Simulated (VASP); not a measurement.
# Li2MnO2 (Immm) in VASP: single point with PBEsol

Aim: the single point of Li2MnO2 with PBEsol.

All numbers are computed with VASP 6.6.1; they aren't measurements. Logs are shortened: lines on timing, memory, paths and dates and some standing lists are left out, and cuts for length are marked.

### 1 The cell of the first run

It takes space group Immm (No. 71, orthorhombic). The conventional cell has a = 2.792 Å, b = 3.843 Å, c = 8.951 Å, α = 90.00°, β = 90.00°, γ = 90.00°. Li (site symmetry mm2) has 4 O at 1.97 to 2.01 Å and 4 Li at 2.58 Å within 2.6 Å. Mn (site symmetry mmm) has 4 O at 1.91 Å within 2.5 Å. Within 2.6 Å of O (site symmetry mm2) lie 2 Mn at 1.91 Å and 4 Li at 1.97 to 2.01 Å and 1 O at 2.60 Å.

### 2 Single point, PBEsol, collinear spin, ferromagnetic start

INCAR reads:

```
  ALGO = Normal
  EDIFF = 1E-6
  ENCUT = 750
  GGA = PS
  GGA_COMPAT = False
  ISIF = 2
  ISMEAR = 0
  ISPIN = 2
  LASPH = True
  LCHARG = True
  LELF = True
  LMAXMIX = 4
  LORBIT = 11
  LREAL = False
  LVHAR = True
  LWAVE = False
  MAGMOM = 0 0 0 0 3.91 3.91 0 0 0 0
  NBANDS = 48
  NELM = 200
  PREC = Accurate
  SIGMA = 0.1
```

KPOINTS reads:

```
k-points
0
Gamma
  4 4 4
```

POSCAR reads:

```
Li2MnO2
1.0
    2.3698955605     -4.4753666052     -0.1590178038
    2.3698955605      4.4753666052     -0.1590178038
   -1.1616652834      0.0000000000      4.6061920546
Li Mn O
4 2 4
Direct
    0.6940880985      0.3059119015      0.5000000000
    0.1940872625      0.8059127375      0.0000000000
    0.3059119015      0.6940880985      0.5000000000
    0.8059127375      0.1940872625      0.0000000000
    0.5000000000      0.5000000000      0.0000000000
    0.0000000000      0.0000000000      0.5000000000
    0.3950813591      0.1049209551      0.7500010161
    0.8950790449      0.6049186409      0.2499989839
    0.6049186409      0.8950790449      0.2499989839
    0.1049209551      0.3950813591      0.7500010161
```

Potentials or basis: VASP PAW PBE potentials, release 64 (Li_sv, Mn_sv, O).

Run with:

```
$ cat potpaw_PBE.64/Li_sv/POTCAR potpaw_PBE.64/Mn_sv/POTCAR potpaw_PBE.64/O/POTCAR > POTCAR
$ mpirun -np 1 vasp_std > vasp.out
```

OUTCAR:

```text
EDIFF = 1E-6
   ENCUT = 750
   GGA = PS
   ISIF = 2
   ISMEAR = 0
   ISPIN = 2
   LASPH = True
   LORBIT = 11
   LREAL = False
   NELM = 200
   PREC = Accurate

 ion  position               nearest neighbor table
   1  0.694  0.306  0.500-   7 1.97   8 1.97   9 2.01  10 2.01   4 2.58   4 2.58   3 2.58   3 2.58

   2  0.194  0.806  0.000-   7 1.97   8 1.97   9 2.01  10 2.01   3 2.58   3 2.58   4 2.58   4 2.58

   3  0.306  0.694  0.500-   9 1.97  10 1.97   7 2.01   8 2.01   2 2.58   2 2.58   1 2.58   1 2.58

   4  0.806  0.194  0.000-   9 1.97  10 1.97   7 2.01   8 2.01   1 2.58   1 2.58   2 2.58   2 2.58

   5  0.500  0.500  0.000-   7 1.91   8 1.91   9 1.91  10 1.91   6 2.79   6 2.79
   6  0.000  0.000  0.500-   7 1.91   8 1.91   9 1.91  10 1.91   5 2.79   5 2.79
   7  0.395  0.105  0.750-   5 1.91   6 1.91   2 1.97   1 1.97   4 2.01   3 2.01
   8  0.895  0.605  0.250-   5 1.91   6 1.91   2 1.97   1 1.97   4 2.01   3 2.01
   9  0.605  0.895  0.250-   5 1.91   6 1.91   4 1.97   3 1.97   2 2.01   1 2.01
  10  0.105  0.395  0.750-   5 1.91   6 1.91   4 1.97   3 1.97   2 2.01   1 2.01

  LATTYP: Found a base centered monoclinic cell.
 ALAT       =     4.7504490860
 B/A-ratio  =     1.8841867471
 C/A-ratio  =     0.9999934628
 COS(beta)  =    -0.3089068808

  Lattice vectors:

 A1 = (   2.3698955605,  -4.4753666052,  -0.1590178038)
 A2 = (   2.3698955605,   4.4753666052,  -0.1590178038)
 A3 = (  -1.1616652834,   0.0000000000,   4.6061920546)

Analysis of symmetry for initial positions (statically):
=====================================================================
 Subroutine PRICEL returns following result:

  LATTYP: Found a body centered orthorhombic cell.
 ALAT       =     2.7924572613
 B/A-ratio  =     1.3762143782
 C/A-ratio  =     3.2053250499
[... 12 lines left out ...]
 Subroutine GETGRP returns: Found  4 space group operations
 (whereof  4 operations were pure point group operations)
 out of a pool of  4 trial point group operations.

The static configuration has the point symmetry C_2h.

Analysis of symmetry for dynamics (positions and initial velocities):
=====================================================================
 Subroutine PRICEL returns following result:

  LATTYP: Found a body centered orthorhombic cell.
 ALAT       =     2.7924572613
 B/A-ratio  =     1.3762143782
 C/A-ratio  =     3.2053250499
[... 12 lines left out ...]
 Subroutine GETGRP returns: Found  4 space group operations
 (whereof  4 operations were pure point group operations)
 out of a pool of  4 trial point group operations.

The dynamic configuration has the point symmetry C_2h.

Analysis of structural, dynamic, and magnetic symmetry:
=====================================================================
 Subroutine PRICEL returns following result:

  LATTYP: Found a body centered orthorhombic cell.
 ALAT       =     2.7924572613
 B/A-ratio  =     1.3762143782
 C/A-ratio  =     3.2053250499
[... 12 lines left out ...]
 Subroutine GETGRP returns: Found  4 space group operations
 (whereof  4 operations were pure point group operations)
 out of a pool of  4 trial point group operations.

The overall configuration has the point symmetry C_2h.

 Subroutine INISYM returns: Found  4 space group operations
 (whereof  4 operations are pure point group operations),
 and found     2 'primitive' translations

----------------------------------------------------------------------------------------

                                     Primitive cell

  volume of cell :      48.0273

  direct lattice vectors                    reciprocal lattice vectors
    -2.369895561 -4.475366605  0.159017804    -0.199793551 -0.111722691  0.166711843
     2.369895560 -4.475366605 -0.159017804     0.229429346 -0.111722691  0.274960334
    -0.580832642  4.475366605  2.303096027     0.029635795  0.000000000  0.441672177

  length of vectors
     5.066616019  5.066616019  5.066608740     0.283182382  0.375130604  0.442665328

  position of ions in fractional coordinates (direct lattice)
     0.194088099  0.194088099  0.000000000
     0.805912738  0.805912738  1.000000000
     0.500000000  0.500000000  0.000000000
[... 71 lines left out ...]
 SYSTEM =  unknown system
   PREC   = accura    normal or accurate (medium, high low for compatibility)
   ISTART =      0    job   : 0-new  1-cont  2-samecut
   ICHARG =      2    charge: 1-file 2-atom 10-const
   ISPIN  =      2    spin polarized calculation?
   LNONCOLLINEAR =      F non collinear calculations
   LSORBIT =      F    spin-orbit coupling
   LASPH  =      T    aspherical Exc in radial PAW
   ENCUT  =  750.0 eV  55.12 Ry    7.42 a.u.  11.31 11.31 10.61*2*pi/ulx,y,z
   NELM   =    200;   NELMIN=  2; NELMDL= -5     # of ELM steps
   EDIFF  = 0.1E-05   stopping-criterion for ELM
   LREAL  =      F    real-space projection
   EDIFFG = 0.1E-04   stopping-criterion for IOM
   NSW    =      0    number of steps for IOM
   IBRION =     -1    ionic relax: 0-MD 1-quasi-New 2-CG
   NFREE  =      0    steps in history (QN), initial steepest desc. (CG)
   ISIF   =      2    stress and relaxation
   ISYM   =      2    0-nonsym 1-usesym 2-fastsym
   POTIM  = 0.5000    time-step for ionic-motion
   TEBEG  =    0.0;   TEEND  =   0.0 temperature during run
   PSTRESS=    0.0 pullay stress
   NELECT =      66.0000    total number of electrons
   NUPDOWN=      -1.0000    fix difference up-down
   EMIN   =  10.00;   EMAX   =-10.00  energy-range for DOS
   EFERMI =   0.00;   METHOD = LEGACY
   ISMEAR =     0;   SIGMA  =   0.10  broadening in eV -4-tet -1-fermi 0-gaus
   EFERMI_NEDOS =   21; number of points for ismear=-14 and -15
   IALGO  =     38    algorithm
   IMIX   =      4    mixing-type and parameters
     AMIX     =   0.40;   BMIX     =  1.00
     AMIX_MAG =   1.60;   BMIX_MAG =  1.00
  volume/ion in A,a.u.               =       9.61        64.82
  Fermi-wavevector in a.u.,A,eV,Ry     =   1.444609  2.729915 28.393920  2.086894
  Thomas-Fermi vector in A             =   2.562884
   LORBIT       =     11    0 simple, 1 ext, 2 COOP (PROOUT), +10 PAW based schemes
   GGA     = PS    functional components
   LHFCALC =     F    Hartree Fock is set to
   AEXX    =    0.0000 exact exchange contribution
   IVDW    =     0    specifies the selected vdW correction
   LEPSILON=     F    determine dielectric tensor
   LRPA    =     F    only Hartree local field effects (RPA)
 spin polarized calculation
 Gauss-broadening in eV      SIGMA  =   0.10
  energy-cutoff  :      750.00
  volume of cell :       96.05
 maximum number of plane-waves:      4505
 NGX is ok and might be reduce to    48
   NGX = 23   NGY = 23   NGZ = 21

 number of electron      66.0000001 magnetization       6.0003002

 Free energy of the ion-electron system (eV)
  ---------------------------------------------------
  ext. energy  EPLUGINS =         0.00000000
  ---------------------------------------------------
  free energy    TOTEN  =       -65.63453193 eV

  energy without entropy =      -65.62070630  energy(sigma->0) =      -65.62761911

 E-fermi :   6.4502     XC(G=0): -10.7785

 val. band max:        6.4345358535   @ k =   0.5000   0.2500   0.2500
 cond. band min:       6.4660807392   @ k =   0.5000   0.2500   0.0000
 fundamental gap:      0.0315448857
 Fermi energy:         6.4501668735

 spin component 1

 k-point     1 :       0.0000    0.0000    0.0000
  band No.  band energies     occupation
      1     -74.9254      1.00000
      2     -74.9119      1.00000
      3     -44.1521      1.00000
      4     -44.0021      1.00000
      5     -43.9788      1.00000
      6     -43.9541      1.00000
[... 1141 lines left out ...]
     44      12.9544      0.00000
     45      15.5692      0.00000
 Fermi energy:         6.4501668735

 spin component 2

 k-point     1 :       0.0000    0.0000    0.0000
  band No.  band energies     occupation
      1     -71.8045      1.00000
      2     -71.7893      1.00000
      3     -41.1699      1.00000
      4     -41.0187      1.00000
      5     -40.9950      1.00000
      6     -40.9873      1.00000
[... 1141 lines left out ...]
     44      13.2458      0.00000
     45      16.0952      0.00000
 [bands above 45 left out]

------------------------ aborting loop because EDIFF is reached ----------------------------------------

  FORCE on cell =-STRESS in cart. coord.  units (eV):
  Direction    XX          YY          ZZ          XY          YZ          ZX
  --------------------------------------------------------------------------------------
  -------------------------------------------------------------------------------------
  Total       -0.0907488     -0.3348476     -0.1645028      0.0000000      0.0000000     -0.2147378
  in kB       -1.5136795     -5.5852167     -2.7438858      0.0000000      0.0000000     -3.5817999
  external PRESSURE =      -3.2809273 kB  Pullay stress =       0.0000000 kB

 VOLUME and BASIS-vectors are now :
 -----------------------------------------------------------------------------
  energy-cutoff  :      750.00
  volume of cell :       96.05
      direct lattice vectors                 reciprocal lattice vectors
     2.369895560 -4.475366605 -0.159017804     0.214611448 -0.111722691  0.054124245
     2.369895560  4.475366605 -0.159017804     0.214611448  0.111722691  0.054124245
    -1.161665283  0.000000000  4.606192055     0.014817898  0.000000000  0.220836089

 POSITION                                       TOTAL-FORCE (eV/Angst)
 -----------------------------------------------------------------------------------
      1.78906     -1.73723      2.14408         0.000000      0.026978      0.000000
      2.36990      2.73814     -0.15902         0.000000      0.026978      0.000000
      1.78906      1.73723      2.14408         0.000000     -0.026978      0.000000
      2.36990     -2.73814     -0.15902         0.000000     -0.026978      0.000000
      2.36990      0.00000     -0.15902         0.000000      0.000000      0.000000
     -0.58083      0.00000      2.30310         0.000000      0.000000      0.000000
      0.31370     -1.29857      3.37514        -0.000000      0.040812      0.000000
      3.26442     -1.29857      0.91302         0.000000      0.040812     -0.000000
      3.26442      1.29857      0.91302        -0.000000     -0.040812     -0.000000
      0.31370      1.29857      3.37514         0.000000     -0.040812      0.000000
 -----------------------------------------------------------------------------------
    total drift:                               -0.000000     -0.000000      0.000000

  FREE ENERGIE OF THE ION-ELECTRON SYSTEM (eV)
  ---------------------------------------------------
  free  energy   TOTEN  =       -65.6345319270 eV

  energy  without entropy=      -65.6207062993  energy(sigma->0) =      -65.62761911

 total charge

# of ion       s       p       d       tot
------------------------------------------
    1        2.028   0.076   0.000   2.105
    2        2.028   0.076   0.000   2.105
    3        2.028   0.076   0.000   2.105
    4        2.028   0.076   0.000   2.105
    5        2.198   6.060   4.650  12.909
    6        2.198   6.060   4.650  12.909
    7        1.544   3.497   0.000   5.041
    8        1.544   3.497   0.000   5.041
    9        1.544   3.497   0.000   5.041
   10        1.544   3.497   0.000   5.041
--------------------------------------------------
tot         18.684  26.415   9.300  54.399

 magnetization (x)

# of ion       s       p       d       tot
------------------------------------------
    1       -0.001  -0.002   0.000  -0.003
    2       -0.001  -0.002   0.000  -0.003
    3       -0.001  -0.002   0.000  -0.003
    4       -0.001  -0.002   0.000  -0.003
    5        0.019   0.009   2.721   2.749
    6        0.019   0.009   2.721   2.749
    7       -0.002   0.054   0.000   0.053
    8       -0.002   0.054   0.000   0.053
    9       -0.002   0.054   0.000   0.053
   10       -0.002   0.054   0.000   0.053
--------------------------------------------------
tot          0.027   0.226   5.443   5.696
```

Wall time 7.2 min (1 thread of AMD EPYC 9R45 (Zen 5), shared host); peak memory 0.51 GiB.

Results:

* Free energy: -65.6345 eV
* Pressure: -0.3 GPa
* Largest force: 0.041 eV/Å
* Band gap on the k mesh: zero (filled and empty bands overlap)
* Net moment: 6.00 μB per cell
* Site moments: Li -0.00; Mn +2.75; O +0.05 μB
* Valence electrons inside the program's atomic spheres: Li 2.10; Mn 12.91; O 5.04

Forces on the atoms (eV/Å):
```
Li   0.000  0.027  0.000
Li   0.000  0.027  0.000
Li   0.000 -0.027  0.000
Li   0.000 -0.027  0.000
Mn   0.000  0.000  0.000
Mn   0.000  0.000  0.000
O    0.000  0.041  0.000
O    0.000  0.041  0.000
O    0.000 -0.041  0.000
O    0.000 -0.041  0.000
```

Stress tensor (GPa, compression positive):
```
-0.15  0.00 -0.36
 0.00 -0.56  0.00
-0.36  0.00 -0.27
```

Levels at points of the mesh, in eV from the Fermi level:
Spin up:
| k point | band 32 | band 33 | band 34 | band 35 | band 36 | band 37 | band 38 | band 39 | band 40 | band 41 |
| --- | --- | --- | --- | --- | --- | --- | --- | --- | --- | --- |
| (0.00, 0.00, 0.00) | -2.40 | -2.07 | -1.61 | -1.59 | -1.25 | 0.99 | 1.01 | 1.58 | 1.85 | 4.43 |
| (0.50, 0.00, 0.00) | -2.11 | -1.93 | -1.93 | -1.88 | -1.88 | 0.69 | 0.69 | 2.44 | 2.44 | 5.64 |
| (0.50, 0.50, 0.00) | -2.39 | -2.07 | -1.61 | -1.26 | -1.25 | 0.99 | 1.38 | 1.58 | 2.87 | 4.40 |
| (0.00, 0.00, 0.50) | -2.01 | -1.97 | -1.97 | -1.85 | -1.85 | 0.91 | 0.91 | 2.13 | 2.13 | 6.07 |
| (0.50, 0.00, 0.50) | -2.46 | -1.85 | -1.70 | -1.56 | -1.36 | 1.09 | 1.21 | 1.28 | 4.68 | 4.99 |
| (0.50, 0.50, 0.50) | -2.23 | -1.93 | -1.93 | -1.79 | -1.79 | 0.48 | 0.48 | 2.75 | 2.75 | 5.76 |
Spin down:
```tsv
k point	band 26	band 27	band 28	band 29	band 30	band 31	band 32	band 33	band 34	band 35
(0.00, 0.00, 0.00)	-4.32	-3.94	-3.86	-2.60	-0.26	0.11	0.43	0.86	0.99	1.34
(0.50, 0.00, 0.00)	-4.99	-4.48	-4.48	-1.04	-1.04	0.69	0.69	0.82	0.82	0.88
(0.50, 0.50, 0.00)	-4.99	-4.35	-4.32	-2.57	-0.26	-0.19	0.43	0.86	1.00	1.42
(0.00, 0.00, 0.50)	-5.48	-4.57	-4.57	-1.03	-1.03	0.79	0.79	0.82	0.82	0.98
(0.50, 0.00, 0.50)	-4.64	-4.27	-4.07	-0.98	-0.10	0.23	0.37	0.88	1.00	1.21
(0.50, 0.50, 0.50)	-4.79	-4.35	-4.35	-1.12	-1.12	0.64	0.64	0.73	0.73	0.89
```

Caveat: the k points lie up to 0.39 Å⁻¹ apart, too coarse for converged energies and pressures of a metal; the PAW data sets were made with another functional, which shifts forces and pressure a little; only a ferromagnetic start was run, and an antiferromagnetic order may lie lower in energy. With open d or f shells a metallic result of PBEsol can be an artefact of self-interaction; +U or a hybrid may open a gap.
